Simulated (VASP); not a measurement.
# NiTe2 (Melonite) with r2SCAN + rVV10: from relaxation to properties, part 2 of 6

Aim: relax NiTe2 (Melonite) with r2SCAN + rVV10, compute its properties on that cell and hold them against experiment. The start is a cell from a database of measured crystal structures.

VASP 6.6.1, plane waves and PAW; the level of theory is named at each step.

Still holding for the runs below: The cell holds one magnetic atom, so no antiferromagnetic order fits into it. The k-mesh is coarse for a metal.

So far: The starting structure; Relaxing cell and atoms (r2SCAN + rVV10).

The database entry behind the starting cell differs from later determinations by our own check (c about 0.7 % long), so it need not match the best structure at ambient conditions.

### Step 2. Relaxing cell and atoms (r2SCAN + rVV10) (continued)

Level of this step: r2SCAN with rVV10, spin-polarised from a ferromagnetic start (one magnetic atom a cell); plane waves and PAW (Ni, Te) (VASP).

Relaxation path:

```csv
step,energy less that of the first step (eV),largest force (eV/Å),pressure (GPa),volume (Å³)
1,0.0000,0.1812,-1.10,68.38
2,-0.0009,0.0532,1.18,66.84
3,-0.0036,0.0613,0.14,67.56
4,-0.0042,0.0340,0.09,67.65
5,-0.0044,0.0005,0.03,67.76
```

```csv
"conventional cell, symmetrised",before,after,change
a (Å),3.861,3.858,-0.1 %
b (Å),3.861,3.858,-0.1 %
c (Å),5.297,5.256,-0.8 %
volume (Å³/atom),22.79,22.59,-0.9 %
```

The atoms that moved most (Å, as changes of fractional coordinates times the final cell):

```csv
atom,dx,dy,dz,length
Te2,0.000,0.000,-0.011,0.011
Te3,0.000,0.000,0.011,0.011
```

The relaxed structure:

```
Ni Te
1.0
     3.85811    0.00000    0.00000
    -1.92906    3.34122    0.00000
     0.00000    0.00000    5.25624
Ni Te
1 2
Direct
  0.00000 0.00000 0.00000
  0.33333 0.66667 0.24783
  0.66667 0.33333 0.75217
```

This step gave:

| Property | Result |
| --- | --- |
| electrons | 22 |
| bands | 18 |
| irreducible k-points | 40 |
| symmetry operations | 12 |
| free energy (TOTEN) | -62.9271 eV |
| energy at zero smearing | -62.9264 eV |
| Fermi energy | 8.092 eV |
| pressure | 0.02568 GPa |
| moment of the cell, from the last line of the log | 0.2588 μB |
| metallic | yes |
| SCF cycles over all ionic steps | 50 |

Spin moment in the PAW sphere by atom:

```csv
atom,spin moment in the PAW sphere (μB)
Ni1,0.227
Te2,0.005
Te3,0.005
```

It ends with a largest force of 0.001 eV/Å and a pressure of 0.03 GPa. The volume lies -0.9 % from that of the database's start, which holds the thermal and zero-point expansion of its experiment.

### Step 3. Single point with fields (r2SCAN + rVV10)

A single point on the relaxed cell gives a clean self-consistent state, with density, ELF and potential written out.

Input file INCAR:

```
SYSTEM = NiTe2
PREC = Accurate
ENCUT = 400
EDIFF = 1E-06
NELM = 100
ISMEAR = 0
SIGMA = 0.05
LREAL = .FALSE.
ALGO = Normal
METAGGA = R2SCAN
LUSE_VDW = .TRUE.
IVDW_NL = 2
BPARAM = 11.95
CPARAM = 0.0093
LASPH = .TRUE.
NBANDS = 18
ISPIN = 2
MAGMOM = 1 0 0
LMAXMIX = 4
LORBIT = 11
LWAVE = .FALSE.
LCHARG = .TRUE.
ISIF = 2
LELF = .TRUE.
LVHAR = .TRUE.
```

Input file POSCAR:

```
NiTe2
1.0
    3.8581122831      0.0000000000      0.0000000000
   -1.9290561415      3.3412232478      0.0000000000
    0.0000000000      0.0000000000      5.2562378398
Ni Te
1 2
Direct
    0.0000000000      0.0000000000      0.0000000000
    0.3333333333      0.6666666667      0.2478303056
    0.6666666667      0.3333333333      0.7521696944
```

Input file KPOINTS:

```
Automatic mesh
0
Gamma
8 8 5
0 0 0
```

PAW data sets: Ni and Te (PBE family, release 64).

The run is started by

```console
$ mpirun -np 2 vasp_std
```

The log of the run:

```text
[banner, memory and clock lines left out]
running    2 mpi-ranks, on    1 nodes
 distrk:  each k-point on    2 cores,    1 groups
 distr:  one band on    1 cores,    2 groups

 POSCAR found type information on POSCAR NiTe
 POSCAR found :  2 types and       3 ions
 [... a notice as in an earlier step ...]

 [... a notice as in an earlier step ...]

 LDA part: xc-table for (None), standard interpolation
 POSCAR, INCAR and KPOINTS ok, starting setup
 FFT: planning ... GRIDC
 FFT: planning ... GRID_SOFT
 FFT: planning ... GRID
 WAVECAR not read
 entering main loop
       N       E                     dE             d eps       ncg     rms          rms(c)
Total rVV10 correction in eV:      0.5391406    29.8114347
DAV:   1     0.498173309940E+02    0.49817E+02   -0.77253E+03  2904   0.919E+02
DAV:   2    -0.603363504231E+02   -0.11015E+03   -0.10576E+03  3114   0.213E+02
DAV:   3    -0.668544570944E+02   -0.65181E+01   -0.63964E+01  3588   0.586E+01
DAV:   4    -0.669794467318E+02   -0.12499E+00   -0.12486E+00  3552   0.799E+00
DAV:   5    -0.669827057379E+02   -0.32590E-02   -0.32588E-02  3672   0.134E+00    0.144E+01
Total rVV10 correction in eV:      0.5211666    29.8114364
DAV:   6    -0.680560763702E+02   -0.10734E+01   -0.39719E+01  3100   0.118E+02    0.226E+01
Total rVV10 correction in eV:      0.5285756    29.8114371
DAV:   7    -0.630523581813E+02    0.50037E+01   -0.75834E+00  3668   0.666E+01    0.679E+00
Total rVV10 correction in eV:      0.5300985    29.8114368
DAV:   8    -0.630529732667E+02   -0.61509E-03   -0.31147E+00  3624   0.314E+01    0.518E+00
Total rVV10 correction in eV:      0.5292978    29.8114366
DAV:   9    -0.629209084334E+02    0.13206E+00   -0.63333E-01  3616   0.124E+01    0.149E+00
Total rVV10 correction in eV:      0.5303887    29.8114367
DAV:  10    -0.629224151996E+02   -0.15068E-02   -0.53422E-02  4108   0.310E+00    0.802E-01
Total rVV10 correction in eV:      0.5316031    29.8114367
DAV:  11    -0.629251835335E+02   -0.27683E-02   -0.82438E-03  4148   0.103E+00    0.360E-01
Total rVV10 correction in eV:      0.5325161    29.8114367
DAV:  12    -0.629262181980E+02   -0.10347E-02   -0.44115E-03  3850   0.954E-01    0.122E-01
Total rVV10 correction in eV:      0.5326356    29.8114367
DAV:  13    -0.629263802844E+02   -0.16209E-03   -0.71018E-04  4084   0.249E-01    0.592E-02
Total rVV10 correction in eV:      0.5327213    29.8114367
DAV:  14    -0.629264156682E+02   -0.35384E-04   -0.11867E-04  4202   0.122E-01    0.299E-02
Total rVV10 correction in eV:      0.5328257    29.8114367
DAV:  15    -0.629264250147E+02   -0.93465E-05   -0.92203E-05  4226   0.122E-01    0.186E-02
Total rVV10 correction in eV:      0.5328243    29.8114367
DAV:  16    -0.629264284667E+02   -0.34520E-05   -0.64616E-06  3004   0.260E-02    0.112E-02
Total rVV10 correction in eV:      0.5328271    29.8114367
DAV:  17    -0.629264285589E+02   -0.92179E-07   -0.49398E-07  1572   0.111E-02
Total rVV10 correction in eV:      0.5328158    29.8114367
Total rVV10 correction in eV:      0.5328288    29.8114367
   1 F= -.62926429E+02 E0= -.62925803E+02  d E =-.125060E-02  mag=     0.2588
```

Elapsed: 2.4 min, on 2 MPI ranks of Intel Xeon Platinum 8488C (Sapphire Rapids), shared host; peak memory 0.47 GiB.

From OUTCAR (step 3):

```text
  LATTYP: Found a hexagonal cell.
 ALAT       =     3.8581122831
 C/A-ratio  =     1.3623859168

The static configuration has the point symmetry D_3d.

 Found     40 irreducible k-points:

   ENCUT  =  400.0 eV  29.40 Ry    5.42 a.u.   6.29  6.29  8.57*2*pi/ulx,y,z

   NELECT =      22.0000    total number of electrons

 E-fermi :   8.0919

 spin component 1
 k-point     1 :       0.0000    0.0000    0.0000
  band No.  band energies     occupation
    ...
      4       4.0952      1.00000
      5       4.0953      1.00000
      6       5.5661      1.00000
      7       5.5661      1.00000
      8       6.0899      1.00000
      9       8.3235      0.00000
     10       8.3235      0.00000
     11       8.9003      0.00000
     12       8.9003      0.00000
     13      10.5728      0.00000
    ...

 k-point     2 :       0.1250    0.0000    0.0000
  band No.  band energies     occupation
    ...
      6       5.4392      1.00000
      7       5.5003      1.00000
      8       6.0086      1.00000
      9       6.9865      1.00000
     10       7.5276      1.00000
     11       8.5789      0.00000
     12       9.5124      0.00000
     13      10.3243      0.00000
     14      12.9889      0.00000
     15      14.0458      0.00000
    ...

 k-point     3 :       0.2500    0.0000    0.0000
  band No.  band energies     occupation
    ...
      7       5.3327      1.00000
      8       5.7210      1.00000
      9       6.1980      1.00000
     10       6.6058      1.00000
     11       7.4391      1.00000
     12       9.5149      0.00000
     13       9.9390      0.00000
     14      12.3205      0.00000
     15      15.1781      0.00000
     16      15.2211      0.00000
    ...

 k-point     4 :       0.3750    0.0000    0.0000
  band No.  band energies     occupation
    ...
      7       5.1166      1.00000
      8       5.3941      1.00000
      9       5.9514      1.00000
     10       5.9577      1.00000
     11       6.3922      1.00000
     12       8.4408      0.00000
     13      10.0700      0.00000
     14      11.7161      0.00000
     15      14.5736      0.00000
     16      14.6468      0.00000
    ...

  Total       -0.0267829     -0.0267829     -0.0109099     -0.0000000      0.0000000     -0.0000000
  in kB       -0.6333045     -0.6333045     -0.2579743     -0.0000000      0.0000000     -0.0000000
  external PRESSURE =      -0.5081944 kB  Pullay stress =       0.0000000 kB

  energy-cutoff  :      400.00
  volume of cell :       67.76
      direct lattice vectors                 reciprocal lattice vectors
     3.858112283  0.000000000  0.000000000     0.259194115  0.149645792  0.000000000
    -1.929056142  3.341223248  0.000000000     0.000000000  0.299291584  0.000000000
     0.000000000  0.000000000  5.256237840     0.000000000  0.000000000  0.190250143

 POSITION                                       TOTAL-FORCE (eV/Angst)
 -----------------------------------------------------------------------------------
      0.00000      0.00000      0.00000         0.000000      0.000000      0.000000
     -0.00000      2.22748      1.30266         0.000000      0.000000     -0.000900
      1.92906      1.11374      3.95358        -0.000000     -0.000000      0.000900
 -----------------------------------------------------------------------------------
    total drift:                               -0.000000     -0.000000     -0.000000

  FREE ENERGIE OF THE ION-ELECTRON SYSTEM (eV)
  ---------------------------------------------------
  free  energy   TOTEN  =       -62.9264285589 eV

  energy  without entropy=      -62.9251779544  energy(sigma->0) =      -62.92580326

 total charge
# of ion       s       p       d       tot
------------------------------------------
    1        0.449   0.529   8.382   9.359
    2        1.405   1.905   0.063   3.374
    3        1.405   1.905   0.063   3.374
--------------------------------------------------
tot          3.260   4.339   8.508  16.107

[... 4 parts as in an earlier step ...]

[... 11 further parts left out ...]
```

With spin, VASP writes an ELF for each channel.

This step gave:

| Property | Result |
| --- | --- |
| SCF cycles | 17 |
| free energy (TOTEN) | -62.9264 eV |
| energy at zero smearing | -62.9258 eV |
| pressure | -0.05082 GPa |

Valence electrons inside each PAW sphere by angular momentum. Sphere charges, by row:

```csv
atom,s (e),p (e),d (e),tot (e)
Ni1,0.449,0.529,8.382,9.359
Te2,1.405,1.905,0.063,3.374
Te3,1.405,1.905,0.063,3.374
```

Spin density in the ac plane at fractional y = 0.000, with atoms of Ni within 0.2 Å of it.

Ten even steps from '_' (0.00 e/Å³) to '@' (0.43 e/Å³), each cell a mean:
```
##++..__________________::**
::::____________________..::
____________________________
____________________________
____________________________
____________________________
____________________________
____________________________
____________________________
____________________________
____________________________
____________________________
____________________________
____________________________
____________________________
____________________________
....______________________..
**==..__________________::++
@@**..__________________--##
```
Columns run along a (3.9 Å), rows up along c (5.3 Å). Atoms in or near the plane, at fractional coordinates: Ni at (0.00, 0.00).

ELF of up spins in the ac plane at fractional y = 0.000, with atoms of Ni within 0.2 Å of it. It is the smooth field of the valence electrons, not physical close to the nuclei.

Ten even steps from '_' (0.00) to '@' (0.77), each cell a mean:
```
____..::--========--::::____
____::::==********++--::..__
::::::--**%%%%%%%%##++--::::
::::--++##@@@@@@@@%%##==::::
::::--++%%@@@@@@@@@@##++--::
....--++##@@@@@@@@%%##==::..
__..::==**%%@@@@%%##++--....
____..::--++******++--..____
______..::--====--::..______
______....::------::..______
______..--==++**++==::..____
____..--++##%%%%%%**==::..__
....::++##@@@@@@@@%%**==::..
::::--++%%@@@@@@@@@@##++--::
::::--++##@@@@@@@@%%##==::::
::::::==**%%%%%%%%%%**--::::
....::--==**######**==::::..
____..::--==========--::____
____..::::----------::::____
```
Columns run along a (3.9 Å), rows up along c (5.3 Å). Atoms in or near the plane, at fractional coordinates: Ni at (0.00, 0.00).

Valence density in the ac plane at fractional y = 0.000, with atoms of Ni within 0.2 Å of it. It is the smooth field of the valence electrons, not physical close to the nuclei.

Values in e/Å³, 19 rows by 14 columns, each cell a mean:
```
10  7  2  1  0  0  0  0  0  0  0  1  3  8
 5  3  1  0  0  0  0  0  0  0  0  0  2  4
 1  1  0  0  0  0  0  0  0  0  0  0  0  1
 0  0  0  0  0  0  0  0  0  0  0  0  0  0
 0  0  0  0  0  0  0  0  0  0  0  0  0  0
 0  0  0  0  0  0  0  0  0  0  0  0  0  0
 0  0  0  0  0  0  0  0  0  0  0  0  0  0
 0  0  0  0  0  0  0  0  0  0  0  0  0  0
 0  0  0  0  0  0  0  0  0  0  0  0  0  0
 0  0  0  0  0  0  0  0  0  0  0  0  0  0
 0  0  0  0  0  0  0  0  0  0  0  0  0  0
 0  0  0  0  0  0  0  0  0  0  0  0  0  0
 0  0  0  0  0  0  0  0  0  0  0  0  0  0
 0  0  0  0  0  0  0  0  0  0  0  0  0  0
 0  0  0  0  0  0  0  0  0  0  0  0  0  0
 1  0  0  0  0  0  0  0  0  0  0  0  0  1
 3  2  1  0  0  0  0  0  0  0  0  0  1  2
 9  6  2  1  0  0  0  0  0  0  0  1  3  7
13  9  3  1  0  0  0  0  0  0  0  1  5 10
```
Columns run along a (3.9 Å), rows up along c (5.3 Å). Atoms in or near the plane, at fractional coordinates: Ni at (0.00, 0.00).

In this run the pressure is -0.05 GPa, small enough to go on.

(Part 2 of 6 ends here.)

[Lines on the potential files, build, host, timing and source positions are cut from VASP's logs without a mark.]

[Logs are printed without paths, hosts, clocks, repeated set-up lines and the standing remarks that a program may print on its own settings, such as how far it seeks lower states.]

[Hosts, paths, dates, database ids (printed as entryN), source tags and the programs' standing remarks are cut or masked in the printed files.]

[A measured line is paired with the nearest computed mode of its activity, which favours agreement.]

[In band tables of VASP the shares of atoms and orbitals are scaled to a sum of 1 inside the atoms' spheres.]
